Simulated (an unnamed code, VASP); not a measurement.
**BN: VASP beside the unnamed code**

Aim: how closely do two programs agree when they are given the same cell, functional and k mesh? The cell is taken from a series of runs on this material, whose earlier steps may have relaxed, scaled, displaced or heated it; both programs get it as it stands.

Calculated with the unnamed code; plane waves, with VASP 6.6.1 beside it; PBEsol.

### 1. Starting point

It takes space group P6_3/mmc (No. 194, hexagonal). The conventional cell has a = 2.504 Å, b = 2.504 Å, c = 7.033 Å, α = 90.00°, β = 90.00°, γ = 120.00°. Nearest to B lie 3 N at 1.45 Å. Nearest to N lie 3 B at 1.45 Å. Farther neighbours and most contacts between anions are not listed.

As a file:

```
B N
1.0
     2.50431    0.00000    0.00000
    -1.25216    2.16880    0.00000
     0.00000    0.00000    7.03304
B N
2 2
Direct
  0.33333 0.66667 0.25000
  0.66667 0.33333 0.75000
  0.33333 0.66667 0.75000
  0.66667 0.33333 0.25000
```

### 2. The unnamed code: zone-centre phonons, PBEsol

The unnamed code runs on its default PAW (the set named soft_2) files.

Second derivatives magnify differences that forces hide, and they need a tight electronic threshold.

The input, input.yaml:

```yaml
crystal:
  lattice:
    - [2.5043107756, 0.0, 0.0]
    - [-1.2521553878, 2.1687967506, 0.0]
    - [0.0, 0.0, 7.0330427804]
  atoms:
    - { symbol: B, position: [0.3333333333, 0.6666666667, 0.25] }
    - { symbol: B, position: [0.6666666667, 0.3333333333, 0.75] }
    - { symbol: "N", position: [0.3333333333, 0.6666666667, 0.75] }
    - { symbol: "N", position: [0.6666666667, 0.3333333333, 0.25] }
kpoints:
  mp_grid: { grid: [12, 12, 4] }
hamiltonian:
  xc: pbesol
scf:
  occupations: { method: fixed }
output:
  eigenvalues: true
phonons:
  method: dfpt
  dielectric: true
  rigid_motions: translations
  raman: true
```

Launch:

```bash
dft run input.yaml --threads 4 --pin off --max-ram 16384MiB --backend cpu --events-out ev --progress --plain --runs-dir out
```

Numbers of over 12 decimals in the logs are rounded to 6 here.

Output:

```text
Engine: dft, aarch64-unknown-linux-gnu
Pseudopotentials: kind: paw
Pseudopotential: B, paw, valence charge 3, recommended cutoff 420 eV (normal), B.paw
Pseudopotential: N, paw, valence charge 5, recommended cutoff 420 eV (normal), N.paw
Functional definition: PBEsol
  exchange = pbesol_x
  correlation = pbesol_c
Crystal: 4 atoms, lattice volume = 38.199 Å³
Basis set: ecut = 420 eV, 761 PW (Γ), exchange–correlation on 36×36×96 points (8 copies of the dense FFT grid, shifted against one another)
Bands: 12, of which v1, the nominal top of the filled ones, is band 8 counted from 1 (7 counted from 0)
Symmetry: 24 space group operations
k-points: 164 of 576 (irreducible under 2 space group operations, time reversal used)
Non-local potential: B, projectors of the file, l = 0: 2, l = 1: 2, l = 2: 1
Non-local potential: N, projectors of the file, l = 0: 2, l = 1: 2, l = 2: 1
PAW form: soft (Blöchl's): semilocal exchange-correlation on the pseudo side does not see the compensation charge
PAW frozen core: B, regenerated for the run's functional, and the local potential with it (the file was generated under x = pbe(κ = 0.804, μ = 0.219515), c = pbe(β = 0.066725))
PAW frozen core: N, regenerated for the run's functional, and the local potential with it (the file was generated under x = pbe(κ = 0.804, μ = 0.219515), c = pbe(β = 0.066725))
PAW one-centre angular grid: B, 110 points (default); XC on 64 Gauss nodes
PAW one-centre angular grid: N, 110 points (default); XC on 64 Gauss nodes
Initial density: superposition of atomic densities (neutral atoms: chi_scale 0, normalization atom), corrected by the library's trained network
Initial wavefunctions: pseudopotential atomic-orbital guess
Functional: x = pbesol(κ = 0.804, μ = 0.123457), c = pbesol(β = 0.046)
SCF iter   1: F=—  HF=-1067.565131 eV  |F-HF|=—  |Δ(HF+E_count)|=         —  Δρ=8.60e-3  dr2=2.47e-2  ethr=1.77e-3  ⟨swp⟩=5.0  Hψ=10322  notcnv=0  defer=300
preconditioner: auto → none  [insulator: Δε(μ)=4.168 eV  Ē_g=15.563 eV  n_scr=4 (ndim 8)  ℏωp=24.0 eV  f_vac=0.050  ε∞_Penn≈3.4]
SCF iter   2: F=—  HF=-1067.559198 eV  |F-HF|=—  |Δ(HF+E_count)|=   5.93e-3  Δρ=3.06e-3  dr2=2.46e-3  ethr=1.54e-4  ⟨swp⟩=2.5  Hψ=4701  notcnv=0  defer=328
SCF iter   3: F=—  HF=-1067.558606 eV  |F-HF|=—  |Δ(HF+E_count)|=   5.91e-4  Δρ=8.80e-4  dr2=1.52e-4  ethr=1.54e-5  ⟨swp⟩=2.1  Hψ=3345  notcnv=0  defer=328
SCF iter   4: F=—  HF=-1067.558692 eV  |F-HF|=—  |Δ(HF+E_count)|=   8.52e-5  Δρ=1.32e-4  dr2=2.58e-6  ethr=9.51e-7  ⟨swp⟩=2.6  Hψ=3558  notcnv=0  defer=328
SCF iter   5: F=—  HF=-1067.558695 eV  |F-HF|=—  |Δ(HF+E_count)|=   3.00e-6  Δρ=1.50e-5  dr2=3.13e-8  ethr=1.61e-8  ⟨swp⟩=2.6  Hψ=3178  notcnv=0  defer=53
SCF iter   6: F=—  HF=-1067.558696 eV  |F-HF|=—  |Δ(HF+E_count)|=   9.93e-7  Δρ=1.32e-6  dr2=2.03e-10  ethr=1.96e-10  ⟨swp⟩=2.0  Hψ=3081  notcnv=0  defer=5
SCF iter   7: F=-1067.558696 eV  HF=-1067.558696 eV  |F-HF|=8.87e-12  |Δ(HF+E_count)|=   1.44e-9  Δρ=1.48e-7  dr2=5.23e-12  ethr=1.00e-12  ⟨swp⟩=7.4  Hψ=11573  notcnv=0
SCF 1 converged in 7 iterations: F = -1067.558696 eV  dr2 = 5.23e-12
  greatest PAW one-centre occupation: 0.795 electrons in one spin orbital (limit 2), on the N atom at site 3 (counted from 0), in its partial waves of l = 0
DFPT response loops at Γ: preconditioner auto → Resta (q_TF=auto, 2.360 Å⁻¹)  ε∞=3.7 (no band partly filled); β = 1.00, the filter's whole step (`scf.mixing.beta` (0.50) is not read by the response loops at its default; to damp them type it under 1.00, their step now; it binds the ground state too); Broyden in place of MSR1
── the response to a field inside a basis, on 16×16×6 k-points: an SCF that follows is theirs, and a resumed run solves both again ──
Bands: 9, of which v1, the nominal top of the filled ones, is band 8 counted from 1 (7 counted from 0)
k-points: 216 of 1536 (irreducible under 8 space group operations)
Initial density: handed on by an earlier stage of this run
Initial wavefunctions: pseudopotential atomic-orbital guess (no wavefunctions were taken with the density)
Eigensolver: Dense (216 Hₖ)
SCF iter   1: F=—  HF=-1067.563114 eV  |F-HF|=—  |Δ(HF+E_count)|=         —  Δρ=3.86e-4  dr2=7.91e-6  ethr=1.00e-1
preconditioner: auto → none  [insulator: Δε(μ)=4.305 eV  Ē_g=13.062 eV  n_scr=4 (ndim 8)  ℏωp=24.0 eV  f_vac=0.042  ε∞_Penn≈4.4]
SCF iter   2: F=—  HF=-1067.563118 eV  |F-HF|=—  |Δ(HF+E_count)|=   4.46e-6  Δρ=1.84e-4  dr2=2.03e-6  ethr=4.94e-8
SCF iter   3: F=—  HF=-1067.563120 eV  |F-HF|=—  |Δ(HF+E_count)|=   2.01e-6  Δρ=6.17e-5  dr2=7.06e-7  ethr=1.27e-8
SCF iter   4: F=—  HF=-1067.563120 eV  |F-HF|=—  |Δ(HF+E_count)|=   1.09e-7  Δρ=5.53e-6  dr2=3.82e-9  ethr=4.41e-9
SCF iter   5: F=-1067.563120 eV  HF=-1067.563120 eV  |F-HF|=1.16e-11  |Δ(HF+E_count)|=   1.68e-9  Δρ=4.14e-7  dr2=2.51e-11  ethr=2.39e-11
SCF 1 converged in 5 iterations: F = -1067.563120 eV  dr2 = 2.51e-11
  greatest PAW one-centre occupation: 0.795 electrons in one spin orbital (limit 2), on the N atom at site 2 (counted from 0), in its partial waves of l = 0
DFPT response loops at Γ: mixed as the last ones told, above
DFPT response loops at Γ: mixed as the last ones told, above
DFPT response loops at Γ: mixed as the last ones told, above
SCF converged after 7 iterations
Free energy (F): -1067.558696 eV
Harris-Foulkes:  -1067.558696 eV  (|F-HF|=8.87e-12)
Internal energy: -1067.558696 eV  (E = F + TS)
E sigma→0 (E₀):  -1067.558696 eV
Fermi energy:    4.073639 eV
--- Per-component energies (eV) ---
  E_band       = -48.625867
  E_kinetic    = 365.380942
  E_local      = -751.031256  (includes V_loc(G=0)·N_el)
  E_nonlocal   = 115.977789
  E_hartree    = 247.095401
  E_xc         = -182.342356
  E_vxc        = -227.205165  (∫ρ·V_xc dr)
  E_paw        = -397.849291  (= ΣΔE_a)
  E_vpaw       = -45.939225  (= ΣTr[D̂ρ^β])
  E_aug_tail   = 0.000193  (compensation charges beyond the density's cutoff)
  E_ewald      = -464.875736
  E_core_change = 0.085620  (= ΣΔE_core)
  E_smearing   = -0.000000  (= −TS)
  E_closure    = -0.000000  (closes the sum)
  Σ components = -1067.558696   (vs F -1067.558696, Δ=0.00e0)
--- Band table (eV; the first three rows and the last of 164) ---
  k-point 0: bands = [... 4 lower, 2.7649, 2.7649, 2.7848, 2.7848, 8.8329, 13.5645, 15.6135, 15.6135]
  k-point 1: bands = [... 4 lower, 2.7682, 2.7682, 2.7826, 2.7826, 9.4310, 12.6339, 15.6249, 15.6249]
  k-point 2: bands = [... 4 lower, 2.7754, 2.7754, 2.7754, 2.7754, 10.9155, 10.9155, 15.6523, 15.6523]
  k-point 163: bands = [... 4 lower, -1.7865, -1.7865, 2.9285, 2.9285, 9.7311, 9.7311, 15.6934, 15.6934]
--- Phonons (Γ-DFPT): 4 representative perturbations + reference, on 164 of 576 k-points (Σ response iterations 12) ---
  k mesh reduced under 2 symmetry operations, with k and −k counted as one. Each operation leaves every solved perturbation unchanged. A smaller set is not considered because the run solves the response to a homogeneous field
  ASR residual: 1.281e-4 → 0.000e0 eV/Å²; symmetrization residual: 1.458e-6 eV/Å²
  ASR residual per site (eV/Å²): 2.72e-6 2.72e-6 1.28e-4 1.28e-4
  Γ frequencies (cm⁻¹): 0.00 0.00 0.00 33.44 33.44 62.74 754.23 793.50 1361.84 1361.84 1361.99 1361.99
  ε∞ (high-frequency dielectric tensor):
        4.607682     0.000000     0.000000
       -0.000000     4.607682     0.000000
       -0.000000     0.000000     2.496610
  ε⁰ (static dielectric tensor: ions relaxed, cell fixed):
        6.279745     0.000000    -0.000000
       -0.000000     6.279745     0.000000
       -0.000000     0.000000     2.805781
  ε⁰ − ε∞ (ionic part):
        1.672063     0.000000    -0.000000
        0.000000     1.672063    -0.000000
       -0.000000    -0.000000     0.309171
  softest optical mode at Γ: 33.44 cm⁻¹; the repairs (sum rule, projections) moved no ω² at Γ by more than (1.71 cm⁻¹)²
  Born effective charges Z* (e; rows j = field, columns β = displacement):
    site 0:
         2.71026    0.00000   -0.00000
        -0.00000    2.71026    0.00000
         0.00000    0.00000    0.64538
    site 1:
         2.71026    0.00000   -0.00000
        -0.00000    2.71026    0.00000
         0.00000    0.00000    0.64538
    site 2:
        -2.71026   -0.00000    0.00000
         0.00000   -2.71026   -0.00000
         0.00000   -0.00000   -0.64538
    site 3:
        -2.71026   -0.00000    0.00000
         0.00000   -2.71026   -0.00000
         0.00000   -0.00000   -0.64538
  Z* charge neutrality: 7.988e-6 e pre-enforcement
  k-mesh period / interband length: 30.1 Å / 1.36 Å = 22.11 at k = (0.0000, -0.5000, 0.0000), direct gap 4.828 eV — 14 or more, which is no proof of convergence
  Raman tensors (in the event stream and the table raman_tensors.tsv): an entry may err by 1.3e-3 Å², one of the second-order susceptibility by 3.7e-20 pm/V (basis, points and sum rule); their sum over the sites missed zero by 4.441e-15 Å² ahead of its enforcement
  optical modes at Γ without the LO–TO term, one row a degenerate level:
      ω (cm⁻¹)  modes    IR ((D/Å)²/amu)  static Raman (Å⁴/amu)  depolarisation
         33.44      2             0.0000                 0.0219           0.750
         62.74      1             0.0000                 0.0000               —
        754.23      1             3.1499                 0.0000               —
        793.50      1             0.0000                 0.0000               —
       1361.84      2             0.0000               694.8281           0.750
       1361.99      2           111.1020                 0.0000               —
  optical modes at Γ + LO–TO along q̂ = [1.0000, 0.0000, 0.0000]:
      ω (cm⁻¹)  modes    IR ((D/Å)²/amu)  static Raman (Å⁴/amu)  depolarisation
         33.44      2             0.0000                 0.0219           0.750
         62.74      1             0.0000                 0.0000               —
        754.23      1             3.1499                 0.0000               —
        793.50      1             0.0000                 0.0000               —
       1361.84      2             0.0000               694.8281           0.750
       1361.99      1            55.5510                 0.0000               —
       1590.03      1            55.5510                 0.0000               —
  optical modes at Γ + LO–TO along q̂ = [0.0000, 1.0000, 0.0000]:
      ω (cm⁻¹)  modes    IR ((D/Å)²/amu)  static Raman (Å⁴/amu)  depolarisation
         33.44      2             0.0000                 0.0219           0.750
         62.74      1             0.0000                 0.0000               —
        754.23      1             3.1499                 0.0000               —
        793.50      1             0.0000                 0.0000               —
       1361.84      2             0.0000               694.8281           0.750
       1361.99      1            55.5510                 0.0000               —
       1590.03      1            55.5510                 0.0000               —
  optical modes at Γ + LO–TO along q̂ = [0.0000, 0.0000, 1.0000]:
      ω (cm⁻¹)  modes    IR ((D/Å)²/amu)  static Raman (Å⁴/amu)  depolarisation
         33.44      2             0.0000                 0.0219           0.750
         62.74      1             0.0000                 0.0000               —
        793.50      1             0.0000                 0.0000               —
        799.57      1             3.1499                 0.0000               —
       1361.84      2             0.0000               694.8281           0.750
       1361.99      2           111.1020                 0.0000               —
```

It took 2 min on 4 threads of Arm Neoverse V1, shared host; peak memory 1.4 GiB.

[end of part 1 of 3]

[Lines on the potential files, build, host, timing and source positions are cut from VASP's logs without a mark.]

[Logs are printed without paths, hosts, clocks, repeated set-up lines and the standing remarks that a program may print on its own settings, such as how far it seeks lower states.]

[Hosts, paths, dates, database ids (printed as entryN), source tags and the programs' standing remarks are cut or masked in the printed files.]

[VASP runs that did not converge can be left out without a line of their own.]
